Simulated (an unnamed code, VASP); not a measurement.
# MnSe: VASP beside the unnamed code

Wanted: the spread between two codes on one cell, functional and k mesh. The cell is taken from a series of runs on this material, whose earlier steps may have relaxed, scaled, displaced or heated it; both programs get it as it stands.

Method: plane waves, with VASP 6.6.1 beside it; HSE06, in the unnamed code.

**1. Starting point**

It takes space group F-43m (No. 216, cubic). The conventional cell has a = 5.820 Å, b = 5.820 Å, c = 5.820 Å, α = 90.00°, β = 90.00°, γ = 90.00°. Nearest to Mn lie 4 Se at 2.52 Å. Nearest to Se lie 4 Mn at 2.52 Å. Farther neighbours and most contacts between anions are not listed.

**2. The unnamed code: single point, HSE06**

The unnamed code runs on its default PAW (the set named soft_2) files.

With cell and atoms fixed, the geometry can't cause a difference; cores, projectors, grids and the points listed under the comparison can.

Input file input.yaml:

```yaml
crystal:
  lattice:
    - [0.0, -2.91, -2.91]
    - [-2.91, 0.0, -2.91]
    - [2.91, 2.91, -5.82]
  atoms:
    - { symbol: Mn, position: [0.5, 0.5, 0.5], spin: 4.5 }
    - { symbol: Mn, position: [0.0, 0.0, 0.0], spin: -4.5 }
    - { symbol: Se, position: [0.125, 0.125, 0.625] }
    - { symbol: Se, position: [0.625, 0.625, 0.125] }
magnetization:
  spin_polarized: true
kpoints:
  mp_grid: { grid: [6, 6, 6] }
hamiltonian:
  xc: hse06
scf:
  occupations: { method: fermi_dirac, width: 0.05 }
output:
  eigenvalues: true
```

The run is started by

```bash
$ dft run input.yaml --threads 4 --pin off --max-ram 8192MiB --backend cpu --events-out ev --progress --plain --runs-dir out
```

Numbers of over 12 decimals in the logs are rounded to 6 here.

Output:

```text
Engine: dft, aarch64-unknown-linux-gnu
Pseudopotentials: kind: paw
Pseudopotential: Mn, paw, valence charge 15, recommended cutoff 420 eV (normal), Mn.paw
Pseudopotential: Se, paw, valence charge 16, recommended cutoff 420 eV (normal), Se.paw
Functional definition: HSE06
  parameter a = 0.25
  parameter omega = 0.11/bohr
  exchange = pbe_x - a*pbe_x_sr(omega) + a*exact_x_sr(omega)
  correlation = pbe_c
Crystal: 4 atoms, lattice volume = 98.569 Å³
Basis set: ecut = 420 eV, 1901 PW (Γ)
Bands: 43, of which v1, the nominal top of the filled ones, is band 31 counted from 1 (30 counted from 0)
Symmetry: 6 space group operations
Space group: R3m (ITA 160), of the structure as read, at distance tolerance 4.6e-5 Å
Magnetic group: BNS 160.68 (UNI 1298), of the structure as read, at distance tolerance 4.6e-5 Å
k-points: 32 of 216 (time reversal used)
Non-local potential: Mn, projectors of the file, l = 0: 3, l = 1: 2, l = 2: 3, l = 3: 1
Non-local potential: Se, projectors of the file, l = 0: 2, l = 1: 2, l = 2: 3, l = 3: 1
PAW form: soft (Blöchl's): semilocal exchange-correlation on the pseudo side does not see the compensation charge
PAW frozen core: Mn, regenerated for the run's functional, and the local potential with it (the file was generated under x = pbe(κ = 0.804, μ = 0.219515), c = pbe(β = 0.066725))
PAW frozen core: Se, regenerated for the run's functional, and the local potential with it (the file was generated under x = pbe(κ = 0.804, μ = 0.219515), c = pbe(β = 0.066725))
PAW one-centre angular grid: Mn, 590 points (default); XC on 64 Gauss nodes
PAW one-centre angular grid: Se, 590 points (default); XC on 64 Gauss nodes
Initial density: superposition of atomic densities (chi_scale 0.1, normalization cell, long waves kept (reshape's long-wave potential 0.00 eV rms))
Starting moments: Σ|m| = 9 μB on 2 of 4 sites
Starting magnetic order: antiferromagnet; a translation exchanges its spin sublattices: spin-degenerate at every k-point
Initial wavefunctions: pseudopotential atomic-orbital guess
Functional: x = pbe(κ = 0.804, μ = 0.219515), c = pbe(β = 0.066725), warm-up for x = pbe(κ = 0.804, μ = 0.219515) + 0.25 (exact − pbe) at short range (hse, ω = 0.207870 Å⁻¹), c = pbe(β = 0.066725); HSE06 as pw.x's `hse` composes it (authors' and Libxc's form: `xc: wpbeh`)
the translation (0.5, 0.5, 0.5) carries every atom to within crystal.symmetry.tolerance of an atom of its element with the starting moment reversed, but both spin channels are solved: under a hybrid functional one channel is solved only on norm-conserving pseudopotentials (hamiltonian.pseudopotentials.kind)
SCF iter   1: F=—  HF=-18746.024367 eV  |F-HF|=—  |Δ(HF+E_count)|=         —  Δρ=1.92e-1 (↑1.92e-1 ↓1.92e-1)  dr2=1.16e2  dr2_m=1.03e1  M=0.000 μB ∫|m|=4.659 μB  β_m=0.30  ethr=1.00e-1  ⟨swp⟩=7.0  Hψ=7825  notcnv=0
preconditioner: auto → Kerker (q_TF=auto, 2.525 Å⁻¹)  [metal: Δε(μ)=0.005 eV  Ē_g=8.930 eV  σ=0.050 eV  W_gap=0.02  n_scr=28 (ndim 8)  ℏωp=19.1 eV  f_vac=0.037  D(μ)=6.01/eV (n_scr^D=60)]
spin=Collinear: Kerker preconditioning applied to the charge; magnetization (m = ρ↑ − ρ↓) channel mixes plain (no charge-response kernel on spin).
iter 2 solved again at ethr=5.28e-3 eV; its pass at ethr=1.00e-1 eV (dr2=3.27e0 eV) is discarded
SCF iter   2: F=—  HF=-18737.920275 eV  |F-HF|=—  |Δ(HF+E_count)|=    8.10e0  Δρ=4.54e-2 (↑4.54e-2 ↓4.54e-2)  dr2=3.27e0  dr2_m=4.08e-1  M=-0.000 μB ∫|m|=8.818 μB  β_m=1.00  ethr=5.28e-3  ⟨swp⟩=3.1  Hψ=12102  notcnv=0
preconditioner: auto → none  [insulator: Δε(μ)=0.322 eV  Ē_g=8.499 eV  σ=0.050 eV  W_gap=0.92  n_scr=28 (ndim 8)  ℏωp=19.1 eV  f_vac=0.026  D(μ)=0.15/eV (n_scr^D=0)]
SCF iter   3: F=—  HF=-18737.389761 eV  |F-HF|=—  |Δ(HF+E_count)|=   5.31e-1  Δρ=2.24e-2 (↑2.24e-2 ↓2.24e-2)  dr2=9.34e-1  dr2_m=7.01e-2  M=0.000 μB ∫|m|=9.100 μB  β_m=1.00  ethr=5.28e-3  ⟨swp⟩=3.3  Hψ=6675  notcnv=0  defer=3
SCF iter   4: F=—  HF=-18737.251887 eV  |F-HF|=—  |Δ(HF+E_count)|=   1.38e-1  Δρ=7.29e-3 (↑7.29e-3 ↓7.23e-3)  dr2=7.05e-2  dr2_m=2.37e-2  M=-0.000 μB ∫|m|=9.091 μB  β_m=0.30  ethr=1.51e-3  ⟨swp⟩=3.9  Hψ=7444  notcnv=0
Mixer restart at iter 4: flushing history
spin-set hold released at iteration 4 (site moments contracting): the magnetisation degrees of freedom join the quasi-Newton model from the next iteration; the mixer history was flushed
SCF iter   5: F=—  HF=-18737.377020 eV  |F-HF|=—  |Δ(HF+E_count)|=   1.25e-1  Δρ=5.04e-3 (↑4.94e-3 ↓5.04e-3)  dr2=3.30e-2  dr2_m=1.28e-2  M=0.000 μB ∫|m|=9.138 μB  β_m=0.57  ethr=1.14e-4  ⟨swp⟩=4.0  Hψ=6705  notcnv=0
SCF iter   6: F=—  HF=-18737.553916 eV  |F-HF|=—  |Δ(HF+E_count)|=   1.77e-1  Δρ=8.13e-3 (↑8.13e-3 ↓7.95e-3)  dr2=2.33e-1  dr2_m=4.90e-3  M=-0.000 μB ∫|m|=9.083 μB  β_m=0.45  ethr=5.32e-5  ⟨swp⟩=4.0  Hψ=8197  notcnv=0
SCF iter   7: F=—  HF=-18737.512178 eV  |F-HF|=—  |Δ(HF+E_count)|=   4.17e-2  Δρ=1.74e-3 (↑4.88e-4 ↓1.74e-3)  dr2=4.15e-3  dr2_m=8.32e-4  M=0.000 μB ∫|m|=9.168 μB  β_m=0.50  ethr=5.32e-5  ⟨swp⟩=4.1  Hψ=8581  notcnv=0
SCF iter   8: F=—  HF=-18737.513093 eV  |F-HF|=—  |Δ(HF+E_count)|=   9.15e-4  Δρ=1.89e-3 (↑1.89e-3 ↓7.42e-4)  dr2=1.05e-2  dr2_m=3.77e-4  M=-0.000 μB ∫|m|=9.169 μB  β_m=0.39  ethr=6.69e-6  ⟨swp⟩=3.9  Hψ=6860  notcnv=0
[...]
Functional: x = pbe(κ = 0.804, μ = 0.219515) + 0.25 (exact − pbe) at short range (hse, ω = 0.207870 Å⁻¹), c = pbe(β = 0.066725); HSE06 as pw.x's `hse` composes it (authors' and Libxc's form: `xc: wpbeh`)
Exchange kernel: α = 0.2500, screened, ω = 0.2079 Å⁻¹, Wigner–Seitz truncation, v(0) = 1046.8329 eV·Å³, q-mesh 6×6×6, nearest image of the exchange supercell L = 24.69 Å, pair-density grid 24×24×45, without the augmentation charges, whose exchange is taken in its separable form by FFT convolution over the k-point mesh (the finest that the files' search goes to), smooth part of the exact exchange by density-matrix convolution
Frozen-core exchange: fock
SCF iter   1: F=—  HF=-18741.138684 eV  |F-HF|=—  |Δ(HF+E_count)|=         —  Δρ=1.52e-2 (↑1.51e-2 ↓1.52e-2)  dr2=1.08e-1  dr2_m=1.98e-1  M=-0.000 μB ∫|m|=9.593 μB  β_m=0.30  ethr=6.24e-8  ⟨swp⟩=10.4  Hψ=16004  notcnv=0
preconditioner: auto → none  [insulator: Δε(μ)=2.559 eV  Ē_g=11.037 eV  σ=0.050 eV  W_gap=1.00  n_scr=28 (ndim 8)  ℏωp=19.1 eV  f_vac=0.124  D(μ)=0.00/eV (n_scr^D=0)]
SCF iter   2: F=—  HF=-18741.228448 eV  |F-HF|=—  |Δ(HF+E_count)|=   8.98e-2  Δρ=1.38e-2 (↑1.38e-2 ↓1.38e-2)  dr2=3.12e-2  dr2_m=1.66e-1  M=0.000 μB ∫|m|=9.645 μB  β_m=0.65  ethr=6.24e-8  ⟨swp⟩=6.0  Hψ=11947  notcnv=0
SCF iter   3: F=—  HF=-18741.257440 eV  |F-HF|=—  |Δ(HF+E_count)|=   2.90e-2  Δρ=2.88e-3 (↑2.88e-3 ↓2.88e-3)  dr2=1.95e-2  dr2_m=9.48e-4  M=-0.000 μB ∫|m|=9.673 μB  β_m=0.63  ethr=6.24e-8  ⟨swp⟩=5.0  Hψ=12023  notcnv=0
SCF iter   4: F=—  HF=-18741.247511 eV  |F-HF|=—  |Δ(HF+E_count)|=   9.93e-3  Δρ=4.75e-4 (↑4.71e-4 ↓4.75e-4)  dr2=1.47e-3  dr2_m=5.98e-6  M=0.000 μB ∫|m|=9.666 μB  β_m=0.63  ethr=6.24e-8  ⟨swp⟩=5.0  Hψ=11428  notcnv=0
SCF iter   5: F=-18741.247037 eV  HF=-18741.247085 eV  |F-HF|=4.79e-5  |Δ(HF+E_count)|=   4.26e-4  Δρ=1.97e-4 (↑1.60e-4 ↓1.97e-4)  dr2=5.10e-5  dr2_m=1.75e-5  M=0.000 μB ∫|m|=9.664 μB  ethr=6.24e-8  ⟨swp⟩=5.0  Hψ=8162  notcnv=0
SCF 2 stopped early in 5 iterations: F = -18741.247037 eV  dr2 = 5.10e-5
  greatest PAW one-centre occupation: 1.005 electrons in one spin orbital (limit 2), on the Mn atom at site 0 (counted from 0), in its partial waves of l = 1
hybrid outer 1: dexx = +1.434e-1 eV, tail = 9.60e-4 eV
Exchange kernel: α = 0.2500, screened, ω = 0.2079 Å⁻¹, Wigner–Seitz truncation, v(0) = 1046.8329 eV·Å³, q-mesh 6×6×6, nearest image of the exchange supercell L = 24.69 Å, pair-density grid 24×24×45, without the augmentation charges, whose exchange is taken in its separable form by FFT convolution over the k-point mesh (the finest that the files' search goes to), smooth part of the exact exchange by density-matrix convolution
Frozen-core exchange: fock
SCF iter   1: F=—  HF=-18741.246549 eV  |F-HF|=—  |Δ(HF+E_count)|=         —  Δρ=1.24e-4 (↑7.91e-5 ↓1.24e-4)  dr2=1.64e-5  dr2_m=5.69e-6  M=0.000 μB ∫|m|=9.663 μB  β_m=0.30  ethr=7.74e-6  ⟨swp⟩=3.3  Hψ=5657  notcnv=0
preconditioner: auto → none  [insulator: Δε(μ)=2.673 eV  Ē_g=11.196 eV  σ=0.050 eV  W_gap=1.00  n_scr=28 (ndim 8)  ℏωp=19.1 eV  f_vac=0.133  D(μ)=0.00/eV (n_scr^D=0)]
SCF iter   2: F=—  HF=-18741.246575 eV  |F-HF|=—  |Δ(HF+E_count)|=   2.66e-5  Δρ=8.31e-5 (↑7.86e-5 ↓8.31e-5)  dr2=6.04e-6  dr2_m=3.69e-6  M=0.000 μB ∫|m|=9.663 μB  β_m=0.43  ethr=2.49e-8  ⟨swp⟩=4.0  Hψ=8811  notcnv=0
SCF iter   3: F=—  HF=-18741.246576 eV  |F-HF|=—  |Δ(HF+E_count)|=   5.83e-7  Δρ=3.28e-5 (↑3.28e-5 ↓2.99e-5)  dr2=6.89e-7  dr2_m=6.84e-7  M=0.000 μB ∫|m|=9.663 μB  β_m=0.54  ethr=9.54e-9  ⟨swp⟩=3.2  Hψ=5450  notcnv=0  defer=4
SCF iter   4: F=—  HF=-18741.246576 eV  |F-HF|=—  |Δ(HF+E_count)|=   4.58e-7  Δρ=1.23e-5 (↑5.90e-6 ↓1.23e-5)  dr2=3.82e-7  dr2_m=3.79e-8  M=0.000 μB ∫|m|=9.663 μB  β_m=0.56  ethr=1.07e-9  ⟨swp⟩=4.0  Hψ=6234  notcnv=0  defer=4
SCF iter   5: F=-18741.246576 eV  HF=-18741.246576 eV  |F-HF|=3.16e-8  |Δ(HF+E_count)|=   8.34e-8  Δρ=3.55e-6 (↑3.55e-6 ↓2.92e-6)  dr2=3.98e-8  dr2_m=3.39e-9  M=0.000 μB ∫|m|=9.663 μB  ethr=6.03e-10  ⟨swp⟩=3.6  Hψ=5551  notcnv=0  defer=13
SCF 3 converged in 5 iterations: F = -18741.246576 eV  dr2 = 3.98e-8
hybrid outer 2: dexx = +9.395e-6 eV, tail = 5.78e-7 eV, Δε = 1.92e-2 eV (about 7.43e-4 eV left of the loop's levels)
this state was not tested for a lower state beside it, because the functional holds exact exchange (a hybrid, or Hartree-Fock), whose exchange loop this test does not read (fock_operator); the stability check (scf.self_checks: high) cannot read this state: a pseudopotential is PAW: the check reads norm-conserving sets alone
hybrid SCF converged: 2 outer / 10 inner (+10 warm-up), last move |dexx| = 9.40e-6 eV, tail = 5.78e-7 eV
Magnetization: 0.0000 μB (31.0000 up, 31.0000 down)
Absolute magnetization: 9.6658 μB (∫|ρ↑−ρ↓|, with the PAW one-centre terms)
Spin contamination: 4.9561 ħ² per cell (⟨S²⟩ above its minimum at these occupations)
Per-site moments (μB) at R_I (Å): [(4.369697, 1.039555), (-4.369696, 1.039555), (0.023186, 1.039555), (-0.023189, 1.039555)]
Free energy (F): -18741.246576 eV
Frozen-core exchange: fock
Harris-Foulkes:  -18741.246576 eV  (|F-HF|=3.16e-8)
Internal energy: -18741.246576 eV  (E = F + TS)
E sigma→0 (E₀):  -18741.246576 eV
Fermi energy:    8.439615 eV
--- Per-component energies (eV) ---
  E_band       = -1651.484089
  E_kinetic    = 834.588706
  E_local      = -10268.896685  (includes V_loc(G=0)·N_el)
  E_nonlocal   = -685.923080
  E_hartree    = 4658.951176
  E_xc         = -345.108290
  E_vxc        = -382.436854  (∫ρ·V_xc dr)
  E_exx        = -270.582136  (= α·E_x^exact, valence–valence)
  E_paw        = -6253.036840  (= ΣΔE_a)
  E_vpaw       = 74.452827  (= ΣTr[D̂ρ^β])
  E_aug_tail   = -0.001282  (compensation charges beyond the density's cutoff)
  E_ewald      = -6408.703058
  E_core_change = -2.535086  (= ΣΔE_core)
  E_smearing   = -0.000000  (= −TS)
  E_closure    = -0.000000  (closes the sum)
  Σ components = -18741.246576   (vs F -18741.246576, Δ=-3.64e-12)
--- Band table (eV; the first three rows and the last of 64) ---
  k-point 0 ↑: bands = [... 27 lower, 4.9676, 6.2742, 7.0634, 7.0634, 9.7370, 10.9010, 10.9010, 11.4422, ... 8 higher]
  k-point 1 ↑: bands = [... 27 lower, 4.9602, 6.0395, 7.0622, 7.0622, 10.0170, 10.9119, 10.9119, 11.4682, ... 8 higher]
  k-point 2 ↑: bands = [... 27 lower, 4.9455, 5.5797, 7.0599, 7.0599, 10.6051, 10.9326, 10.9326, 11.5025, ... 8 higher]
  k-point 31 ↓: bands = [... 27 lower, 3.9586, 4.5192, 5.1293, 5.3383, 10.0049, 10.5211, 10.9968, 11.1784, ... 8 higher]
```

The job ended after 2.4 min (4 threads of Arm Neoverse V1, shared host; peak memory 4.3 GiB).

In the SCF lines HF is the Harris–Foulkes energy and dr2 the Hartree energy of the density residual, in eV; the loop may stop once dr2 is under the threshold and the program's other checks hold. Hψ counts applications of the Hamiltonian.

[end of part 1 of 2]

[Lines on the potential files, build, host, timing and source positions are cut from VASP's logs without a mark.]

[Logs are printed without paths, hosts, clocks, repeated set-up lines and the standing remarks that a program may print on its own settings, such as how far it seeks lower states.]

[Hosts, paths, dates, database ids (printed as entryN), source tags and the programs' standing remarks are cut or masked in the printed files.]

[VASP runs that did not converge can be left out without a line of their own.]
